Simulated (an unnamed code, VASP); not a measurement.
## TaC in two plane-wave programs

One calculation is typed for both programs; each brings its own data sets. How far apart do they land? The cell is taken from a series of runs on this material, whose earlier steps may have relaxed, scaled, displaced or heated it; both programs get it as it stands.

Program: the unnamed code. Level of theory: plane waves, with VASP 6.6.1 beside it; PBE with D3(BJ). Results are calculated unless marked as measured.

**1. The starting structure**

The structure is cubic, space group Fm-3m (No. 225). Conventional cell: a = 4.440 Å, b = 4.440 Å, c = 4.440 Å, α = 90.00°, β = 90.00°, γ = 90.00°. Nearest to Ta lie 6 C at 2.22 Å. Nearest to C lie 6 Ta at 2.22 Å. Farther neighbours are not listed.

**2. VASP: relaxation of cell and atoms, PBE with D3(BJ)**

The relaxed volume is the usual yardstick between codes: in a stiff, nearly cubic crystal its relative difference is about their pressure difference at one cell divided by the bulk modulus.

Lines of VASP's logs that name or quote its potential files are left out.

Contents of INCAR:

```
SYSTEM = TaC
PREC = Accurate
ENCUT = 600
EDIFF = 1E-07
NELM = 120
ISMEAR = 1
SIGMA = 0.2
LREAL = .FALSE.
ALGO = Normal
GGA = PE
IVDW = 12
NBANDS = 13
LASPH = .TRUE.
LORBIT = 11
LWAVE = .FALSE.
LCHARG = .FALSE.
ISIF = 3
IBRION = 2
NSW = 80
EDIFFG = -0.005
GGA_COMPAT = .FALSE.
NELMIN = 4
KPAR = 2
```

Contents of POSCAR:

```
TaC
1.0
    0.0000000000      2.2197750000      2.2197750000
    2.2197750000      0.0000000000      2.2197750000
    2.2197750000      2.2197750000      0.0000000000
Ta C
1 1
Direct
    0.0000000000      0.0000000000      0.0000000000
    0.5000000000      0.5000000000      0.5000000000
```

Contents of KPOINTS:

```
Automatic mesh
0
Gamma
16 16 16
0 0 0
```

Potentials, in the order of the species: Ta_pv and C (PBE family, release 64).

The run is started by

```bash
$ mpirun -np 2 vasp_std
```

Numbers of over 12 decimals in the logs are rounded to 6 here.

The program printed:

```text
[banner, memory and clock lines left out]
running    2 mpi-ranks, on    1 nodes
 distrk:  each k-point on    1 cores,    2 groups
 distr:  one band on    1 cores,    1 groups

 POSCAR found type information on POSCAR TaC
 POSCAR found :  2 types and       2 ions
 LDA part: xc-table for (Slater+PW92), standard interpolation
 POSCAR, INCAR and KPOINTS ok, starting setup
 FFT: planning ... GRIDC
 FFT: planning ... GRID_SOFT
 FFT: planning ... GRID
 WAVECAR not read
 entering main loop
       N       E                     dE             d eps       ncg     rms          rms(c)
DAV:   1     0.883215794505E+02    0.88322E+02   -0.87304E+03  3770   0.127E+03
DAV:   2    -0.225544661627E+02   -0.11088E+03   -0.10667E+03  4543   0.318E+02
DAV:   3    -0.256419059912E+02   -0.30874E+01   -0.30501E+01  4624   0.474E+01
DAV:   4    -0.256645672996E+02   -0.22661E-01   -0.22645E-01  4155   0.431E+00
DAV:   5    -0.256647156927E+02   -0.14839E-03   -0.14839E-03  4568   0.324E-01    0.251E+01
DAV:   6    -0.222434478893E+02    0.34213E+01   -0.92350E+00  4322   0.271E+01    0.926E+00
DAV:   7    -0.222194970307E+02    0.23951E-01   -0.44054E-01  4305   0.518E+00    0.609E+00
DAV:   8    -0.221976450113E+02    0.21852E-01   -0.10600E-01  4440   0.255E+00    0.129E+00
DAV:   9    -0.221911430480E+02    0.65020E-02   -0.16100E-02  4340   0.828E-01    0.121E-01
DAV:  10    -0.221911793122E+02   -0.36264E-04   -0.77724E-04  4615   0.330E-01    0.421E-02
DAV:  11    -0.221911510680E+02    0.28244E-04   -0.54893E-05  4476   0.752E-02    0.912E-03
DAV:  12    -0.221911500819E+02    0.98617E-06   -0.76382E-06  4465   0.245E-02    0.300E-03
DAV:  13    -0.221911495812E+02    0.50063E-06   -0.14825E-07  3605   0.367E-03    0.301E-03
DAV:  14    -0.221911495696E+02    0.11662E-07   -0.84689E-08  2070   0.221E-03
   1 F= -.23120998E+02 E0= -.23121995E+02  d E =-.231210E+02
 curvature:   0.00 expect dE= 0.000E+00 dE for cont linesearch  0.000E+00
 trial: gam= 0.00000 g(F)=  0.640E-61 g(S)=  0.418E-02 ort = 0.000E+00 (trialstep = 0.100E+01)
 search vector abs. value=  0.418E-02
 bond charge predicted
       N       E                     dE             d eps       ncg     rms          rms(c)
DAV:   1    -0.222229859882E+02   -0.31836E-01   -0.59259E-01  3775   0.976E+00    0.157E+00
DAV:   2    -0.222087259526E+02    0.14260E-01   -0.19191E-02  4460   0.168E+00    0.547E-01
DAV:   3    -0.222052207549E+02    0.35052E-02   -0.60924E-03  4325   0.746E-01    0.109E-01
DAV:   4    -0.222049702203E+02    0.25053E-03   -0.68972E-04  4695   0.299E-01    0.792E-02
DAV:   5    -0.222049783480E+02   -0.81277E-05   -0.43387E-05  5021   0.623E-02    0.102E-02
DAV:   6    -0.222049776082E+02    0.73980E-06   -0.25636E-06  4445   0.130E-02    0.494E-03
DAV:   7    -0.222049776544E+02   -0.46162E-07   -0.11802E-07  2905   0.333E-03
   2 F= -.23118117E+02 E0= -.23119157E+02  d E =0.288076E-02
 trial-energy change:    0.002881  1 .order    0.002812   -0.004184    0.009807
 step:   0.2929(harm=  0.2990)  dis= 0.00000  next Energy=   -23.121609 (dE=-0.611E-03)
 bond charge predicted
       N       E                     dE             d eps       ncg     rms          rms(c)
DAV:   1    -0.222056126123E+02   -0.63500E-03   -0.29285E-01  3775   0.680E+00    0.111E+00
DAV:   2    -0.221985493532E+02    0.70633E-02   -0.93694E-03  4470   0.118E+00    0.390E-01
DAV:   3    -0.221967740386E+02    0.17753E-02   -0.31066E-03  4300   0.550E-01    0.687E-02
DAV:   4    -0.221966743608E+02    0.99678E-04   -0.30033E-04  4730   0.196E-01    0.575E-02
DAV:   5    -0.221966881243E+02   -0.13764E-04   -0.19796E-05  5020   0.421E-02    0.656E-03
DAV:   6    -0.221966878991E+02    0.22521E-06   -0.98584E-07  4370   0.856E-03    0.333E-03
DAV:   7    -0.221966878699E+02    0.29161E-07   -0.31576E-08  2225   0.196E-03
   3 F= -.23121602E+02 E0= -.23122612E+02  d E =-.603782E-03
 curvature:  -0.15 expect dE=-0.237E-07 dE for cont linesearch -0.237E-07
 trial: gam=-0.00611 g(F)=  0.499E-61 g(S)=  0.158E-06 ort = 0.257E-04 (trialstep = 0.859E+00)
 search vector abs. value=  0.106E-09
 reached required accuracy - stopping structural energy minimisation
```

Parts of OUTCAR (step 2):

```text
ion  position               nearest neighbor table
   1  0.000  0.000  0.000-   2 2.22   2 2.22   2 2.22   2 2.22   2 2.22   2 2.22
   2  0.500  0.500  0.500-   1 2.22   1 2.22   1 2.22   1 2.22   1 2.22   1 2.22

  LATTYP: Found a face centered cubic cell.
 ALAT       =     4.4395500000

 Subroutine GETGRP returns: Found 48 space group operations
 (whereof 48 operations were pure point group operations)

The static configuration has the point symmetry O_h .

 Found    145 irreducible k-points:

   k-points           NKPTS =    145   k-points in BZ     NKDIM =    145   number of bands    NBANDS=     13

   dimension x,y,z NGX =    28 NGY =   28 NGZ =   28
   dimension x,y,z NGXF=    56 NGYF=   56 NGZF=   56

   ENCUT  =  600.0 eV  44.10 Ry    6.64 a.u.   6.27  6.27  6.27*2*pi/ulx,y,z

   NELECT =      15.0000    total number of electrons

 k-points in reciprocal lattice and weights: Automatic mesh
   0.00000000  0.00000000  0.00000000       0.000
   0.06250000  0.00000000  0.00000000       0.002
   0.12500000  0.00000000  0.00000000       0.002
   0.18750000  0.00000000  0.00000000       0.002
   0.25000000  0.00000000  0.00000000       0.002
   0.31250000  0.00000000  0.00000000       0.002
   0.37500000  0.00000000  0.00000000       0.002
   0.43750000  0.00000000  0.00000000       0.002
   0.50000000  0.00000000  0.00000000       0.001
[...]
-0.31250000  0.50000000  0.18750000       0.003
  -0.25000000  0.50000000  0.25000000       0.001

 Edisp (eV)   -0.91314

 average (electrostatic) potential at core
       1 -35.1863       2 -46.6367

 E-fermi :   8.4307

 k-point     1 :       0.0000    0.0000    0.0000
  band No.  band energies     occupation
    ...
      6       7.1073      2.00000
      7       7.1073      2.00000
      8       7.9689      2.00521
      9       7.9689      2.00521
     10       7.9689      2.00521
     11       9.1111     -0.00002
     12       9.1111     -0.00002
     13      15.0926      0.00000

 k-point     2 :       0.0625    0.0000    0.0000
  band No.  band energies     occupation
    ...
      6       6.8490      2.00000
      7       6.8490      2.00000
      8       7.6040      2.00000
      9       7.6040      2.00000
     10       8.3367      1.70672
     11       9.9557     -0.00000
     12       9.9557     -0.00000
     13      15.3099      0.00000

 k-point     3 :       0.1250    0.0000    0.0000
  band No.  band energies     occupation
    ...
      5       5.4656      2.00000
      6       5.9730      2.00000
      7       5.9730      2.00000
      8       7.7773      2.00004
      9       7.7773      2.00004
     10       8.7582     -0.04272
     11      11.3114     -0.00000
     12      11.3114     -0.00000
     13      15.8764      0.00000

 Edisp (eV)   -0.92491

  Total       0.00148     0.00148     0.00148     0.00000     0.00000     0.00000
  in kB       0.10777     0.10777     0.10777     0.00000     0.00000     0.00000
  external pressure =        0.11 kB  Pullay stress =        0.00 kB

  energy-cutoff  :      600.00
  volume of cell :       21.99
      direct lattice vectors                 reciprocal lattice vectors
    -0.000000000  2.223546244  2.223546244    -0.224866023  0.224866023  0.224866023
     2.223546244 -0.000000000  2.223546244     0.224866023 -0.224866023  0.224866023
     2.223546244  2.223546244  0.000000000     0.224866023  0.224866023 -0.224866023

 POSITION                                       TOTAL-FORCE (eV/Angst)
 -----------------------------------------------------------------------------------
      0.00000      0.00000      0.00000        -0.000000      0.000000     -0.000000
      2.22355      2.22355      2.22355         0.000000     -0.000000      0.000000
 -----------------------------------------------------------------------------------
    total drift:                                0.000000      0.000000      0.000000

  FREE ENERGIE OF THE ION-ELECTRON SYSTEM (eV)
  ---------------------------------------------------
  free  energy   TOTEN  =       -23.1216019381 eV

  energy  without entropy=      -23.1246308433  energy(sigma->0) =      -23.12261157

 reached required accuracy - stopping structural energy minimisation

 total charge
# of ion       s       p       d       tot
------------------------------------------
    1        0.303   6.277   2.395   8.975
    2        0.865   1.591   0.000   2.455
--------------------------------------------------
tot          1.168   7.868   2.395  11.430

[... 3 further parts left out ...]
```

CONTCAR:

```
TaC
   1.00000000000000
    -0.0000000000000000    2.2235462439367946    2.2235462439367946
     2.2235462439367946   -0.0000000000000000    2.2235462439367946
     2.2235462439367946    2.2235462439367946    0.0000000000000000
  Ta              C
     1     1
Direct
     0.0000000000000000    0.0000000000000000    0.0000000000000000
     0.5000000000000000    0.5000000000000000    0.5000000000000000
```

Dispersion corrections of this kind ignore metallic screening and tend to overbind metals.

**3. The unnamed code: relaxation of cell and atoms, PBE with D3(BJ)**

The unnamed code runs on its default PAW (the set named soft_2) files.

The same cell, functional, mesh and smearing now go to the unnamed code, which takes its cutoff from its data sets.

Contents of input.yaml:

```yaml
crystal:
  lattice:
    - [0.0, 2.2197748542, 2.2197748542]
    - [2.2197748542, 0.0, 2.2197748542]
    - [2.2197748542, 2.2197748542, 0.0]
  atoms:
    - { symbol: Ta, position: [0.0, 0.0, 0.0] }
    - { symbol: C, position: [0.5, 0.5, 0.5] }
kpoints:
  mp_grid: { grid: [16, 16, 16] }
hamiltonian:
  xc: pbe
  dispersion: d3bj
scf:
  occupations: { method: methfessel_paxton, width: 0.2 }
output:
  forces: true
  stress: true
  eigenvalues: true
relax:
  adjacent_minimum: "off"
  f_tol: 0.001
  max_steps: 60
  cell: { stress_tol: 0.01 }
```

The run is started by

```bash
$ dft run input.yaml --threads 4 --pin off --max-ram 16384MiB --backend cpu --events-out ev --progress --plain --runs-dir out
```

The program printed:

```text
Engine: dft, aarch64-unknown-linux-gnu
Pseudopotentials: kind: paw
Pseudopotential: Ta, paw, valence charge 13, recommended cutoff 420 eV (normal), Ta.paw
Pseudopotential: C, paw, valence charge 4, recommended cutoff 420 eV (normal), C.paw
Functional definition: PBE
  parameter kappa = 0.804
  parameter beta = 0.066725
  exchange = pbe_x(kappa = kappa, mu = beta*pi^2/3)
  correlation = pbe_c(beta = beta)
Crystal: 2 atoms, lattice volume = 21.875 Å³
Basis set: ecut = 420 eV, 411 PW (Γ), exchange–correlation on 48×48×48 points (8 copies of the dense FFT grid, shifted against one another)
Bands: 13, of which v1, the nominal top of the filled ones, is band 9 counted from 1 (8 counted from 0)
Symmetry: 48 space group operations
Space group: Fm-3m (ITA 225), of the structure as read, at distance tolerance 2.8e-5 Å
k-points: 145 of 4096
Non-local potential: Ta, projectors of the file, l = 0: 3, l = 1: 2, l = 2: 2, l = 3: 1
Non-local potential: C, projectors of the file, l = 0: 2, l = 1: 2, l = 2: 1
PAW form: soft (Blöchl's): semilocal exchange-correlation on the pseudo side does not see the compensation charge
PAW one-centre angular grid: Ta, 590 points (default); XC on 64 Gauss nodes
PAW one-centre angular grid: C, 110 points (default); XC on 64 Gauss nodes
Initial density: superposition of atomic densities (neutral atoms: chi_scale 0, normalization atom), corrected by the library's trained network
Initial wavefunctions: pseudopotential atomic-orbital guess
Functional: x = pbe(κ = 0.804, μ = 0.219515), c = pbe(β = 0.066725)
SCF iter   1: F=—  HF=-10185.305922 eV  |F-HF|=—  |Δ(HF+E_count)|=         —  Δρ=1.88e-3  dr2=5.19e-4  ethr=1.77e-3  ⟨swp⟩=5.3  Hψ=9419  notcnv=0
preconditioner: auto → none  [metal: Δε(μ)=0.052 eV  Ē_g=10.430 eV  σ=0.200 eV  W_gap=0.22  n_scr=8 (ndim 8)  ℏωp=23.8 eV  f_vac=0.000  D(μ)=0.30/eV (n_scr^D=0)  sad-step TF]
SCF iter   2: F=—  HF=-10185.305987 eV  |F-HF|=—  |Δ(HF+E_count)|=   6.49e-5  S|Δr|=    0.00e0  Δρ=1.28e-3  dr2=2.78e-4  ethr=3.05e-6  ⟨swp⟩=2.3  Hψ=3867  notcnv=0
SCF iter   3: F=—  HF=-10185.306041 eV  |F-HF|=—  |Δ(HF+E_count)|=   5.34e-5  S|Δr|=    0.00e0  Δρ=4.20e-4  dr2=1.74e-5  ethr=1.63e-6  ⟨swp⟩=2.0  Hψ=2459  notcnv=0
SCF iter   4: F=—  HF=-10185.306033 eV  |F-HF|=—  |Δ(HF+E_count)|=   7.57e-6  S|Δr|=    0.00e0  Δρ=1.32e-4  dr2=1.17e-6  ethr=1.02e-7  ⟨swp⟩=2.3  Hψ=3123  notcnv=0
SCF iter   5: F=-10185.306033 eV  HF=-10185.306033 eV  |F-HF|=4.77e-9  |Δ(HF+E_count)|=   8.16e-8  S|Δr|=    0.00e0  Δρ=8.93e-6  dr2=6.99e-9  ethr=5.88e-10  ⟨swp⟩=3.8  Hψ=8507  notcnv=0
SCF 1 converged in 5 iterations: F = -10185.306033 eV  dr2 = 6.99e-9
  greatest PAW one-centre occupation: 0.999 electrons in one spin orbital (limit 2), on the Ta atom at site 0 (counted from 0), in its partial waves of l = 0
relax step   1: F+E_penalty+E_count = -10185.30603327 eV  Δ(F+E_penalty+E_count) = +0.000e0 eV  max|allowed force component| = 1.722e-29 eV/Å  Δτ_max = 0.0000 Å  P = +1.102 GPa  Ω = 21.875 Å³  (5 SCF iters, dr2 threshold 1.00e-7 eV, accepted)
[...]
relax step   2: F+E_penalty+E_count = -10185.30598508 eV  Δ(F+E_penalty+E_count) = +4.819e-5 eV  max|allowed force component| = 2.728e-30 eV/Å  Δτ_max = 0.0000 Å  P = -0.610 GPa  Ω = 21.985 Å³  energy of the carried Pulay correction = -2.137e-4 eV  (4 SCF iters, dr2 threshold 2.00e-7 eV, accepted)
[...]
relax step   3: F+E_penalty+E_count = -10185.30613616 eV  Δ(F+E_penalty+E_count) = -1.511e-4 eV  max|allowed force component| = 3.550e-30 eV/Å  Δτ_max = 0.0000 Å  P = -0.003 GPa  Ω = 21.946 Å³  energy of the carried Pulay correction = -1.374e-4 eV  (3 SCF iters, dr2 threshold 2.00e-7 eV, accepted)
[...]
relax step   4: F+E_penalty+E_count = -10185.30627564 eV  Δ(F+E_penalty+E_count) = -1.395e-4 eV  max|allowed force component| = 2.202e-30 eV/Å  Δτ_max = 0.0000 Å  P = +0.006 GPa  Ω = 21.946 Å³  stress off target by 5.82e-3 GPa  SCF on the basis re-selected at this cell (its energy is not comparable with the rows above)  (5 SCF iters)
basis re-selected at this cell: Δ(F+E_penalty+E_count) = -1.395e-4 eV, ΔP = +0.009 GPa vs the last step (what re-selecting the basis moved, of the pressure what is left beyond the Pulay correction that the steps carried, after the strain that the cell walked since its last selection, with what the two solves' SCF thresholds leave and, on support functions, any second-order correction that the steps lacked; it is no m [...]
SCF converged after 5 iterations
Stability not checked: this state was not tested for a lower state beside it, because cold or Methfessel-Paxton smearing, or corrected tetrahedra, fill the levels in a way that the test cannot read (fill_not_monotonic; see scf.lower_state_search)
Free energy (F): -10185.306276 eV
Harris-Foulkes:  -10185.306276 eV  (|F-HF|=5.46e-12)
Internal energy: -10185.309346 eV  (E = F + TS)
E sigma→0 (E₀):  -10185.307043 eV
Entropy (-TS):   0.003070 eV (1.535 meV/atom)
Fermi energy:    20.161860 eV
--- Per-component energies (eV) ---
  E_band       = -61.647373
  E_kinetic    = 457.810994
  E_local      = -548.040909  (includes V_loc(G=0)·N_el)
  E_nonlocal   = 41.136443
  E_hartree    = 186.853484
  E_xc         = -268.402860
  E_vxc        = -266.142229  (∫ρ·V_xc dr)
  E_paw        = -8496.044831  (= ΣΔE_a)
  E_vpaw       = -120.118784  (= ΣTr[D̂ρ^β])
  E_aug_tail   = 0.000141  (compensation charges beyond the density's cutoff)
  E_ewald      = -1557.694784
  E_disp       = -0.927026  (pairwise vdW)
  E_smearing   = 0.003070  (= −TS)
  E_closure    = 0.000000  (closes the sum)
  Σ components = -10185.306276   (vs F -10185.306276, Δ=0.00e0)
--- Forces (eV/Å), atoms counted from 1 ---
  atom   1  Ta    -0.00000000     0.00000000     0.00000000
  atom   2  C      0.00000000    -0.00000000     0.00000000
  max |Σ_I F_I| component: 3.48e-30 eV/Å
--- Stress (GPa, compression-positive) ---
        0.005824      -0.000000      -0.000000
       -0.000000       0.005824      -0.000000
       -0.000000      -0.000000       0.005824
  P = ⅓ Tr σ = 0.0058 GPa (0.058 kbar)
--- Band table (eV; the first three rows and the last of 145) ---
  k-point 0: bands = [... 5 lower, 18.8390, 18.8390, 18.8390, 19.6863, 19.6863, 19.6863, 20.8558, 20.8558]
  k-point 1: bands = [... 5 lower, 18.2304, 18.5772, 18.5772, 19.3332, 19.3332, 20.0579, 21.6910, 21.6910]
  k-point 2: bands = [... 5 lower, 17.1922, 17.6998, 17.6998, 19.5106, 19.5106, 20.4817, 23.0416, 23.0416]
  k-point 144: bands = [... 5 lower, 14.8586, 15.1615, 15.1615, 21.8088, 21.8088, 24.3505, 25.2286, 26.6520]
--- Relaxed structure (3 steps of the walk, 3 accepted, 1 SCFs on fresh bases) ---
  F+E_penalty+E_count = -10185.30627564 eV   max|allowed force component| = 2.202e-30 eV/Å   (the final SCF, on the basis selected at the relaxed cell)
  cell:  # Å, volume = 21.9457 Å³
    - [0, 2.222148, 2.222148]
    - [2.222148, 0, 2.222148]
    - [2.222148, 2.222148, 0]
  atoms:
    - { symbol: Ta, position: [0, 0, 0] }
    - { symbol: C, position: [0.5, 0.5, 0.5] }
```

It took 3.1 s on 4 threads of Arm Neoverse V1, shared host; peak memory 0.35 GiB.

In the SCF lines HF is the Harris–Foulkes energy and dr2 the Hartree energy of the density residual, in eV; the loop may stop once dr2 is under the threshold and the program's other checks hold. Hψ counts applications of the Hamiltonian.

**4. Side by side**

Known differences besides the potentials themselves: the data sets hold 17 valence electrons in the unnamed code (on its default PAW (the set named soft_2) files) and 15 in VASP; the cutoff is 420 eV in the unnamed code and 600 eV in VASP; the unnamed code adds a Pulay correction to the stress that steers its cell, VASP none. Total energies have different zeros and are not compared.

Compared:

| quantity | unnamed code | VASP | difference |
| --- | --- | --- | --- |
| volume (Å³) | 21.95 | 21.99 | -0.19 % |
| edge a after relaxation, in the typed setting (Å) | 3.143 | 3.145 | -0.06 % |

**5. Outcome**

| Quantity | Value |
| --- | --- |
| difference in volume (relaxation of cell and atoms, PBE with D3(BJ)) | -0.19 % |

The difference in volume is -0.19 % (relaxation of cell and atoms, PBE with D3(BJ)), within the 1.2 % picked in this series as the mark of a large difference, as far as the stopping tolerances let one tell. The data sets hold unlike numbers of valence electrons (17 in the unnamed code and 15 in VASP), so part of the differences may come from the potentials. 2 further pairs of this series are not shown here. How closely two codes agree says nothing of how well the functional describes the real material.

[Lines on the potential files, build, host, timing and source positions are cut from VASP's logs without a mark.]

[Logs are printed without paths, hosts, clocks, repeated set-up lines and the standing remarks that a program may print on its own settings, such as how far it seeks lower states.]

[Hosts, paths, dates, database ids (printed as entryN), source tags and the programs' standing remarks are cut or masked in the printed files.]

[VASP runs that did not converge can be left out without a line of their own.]
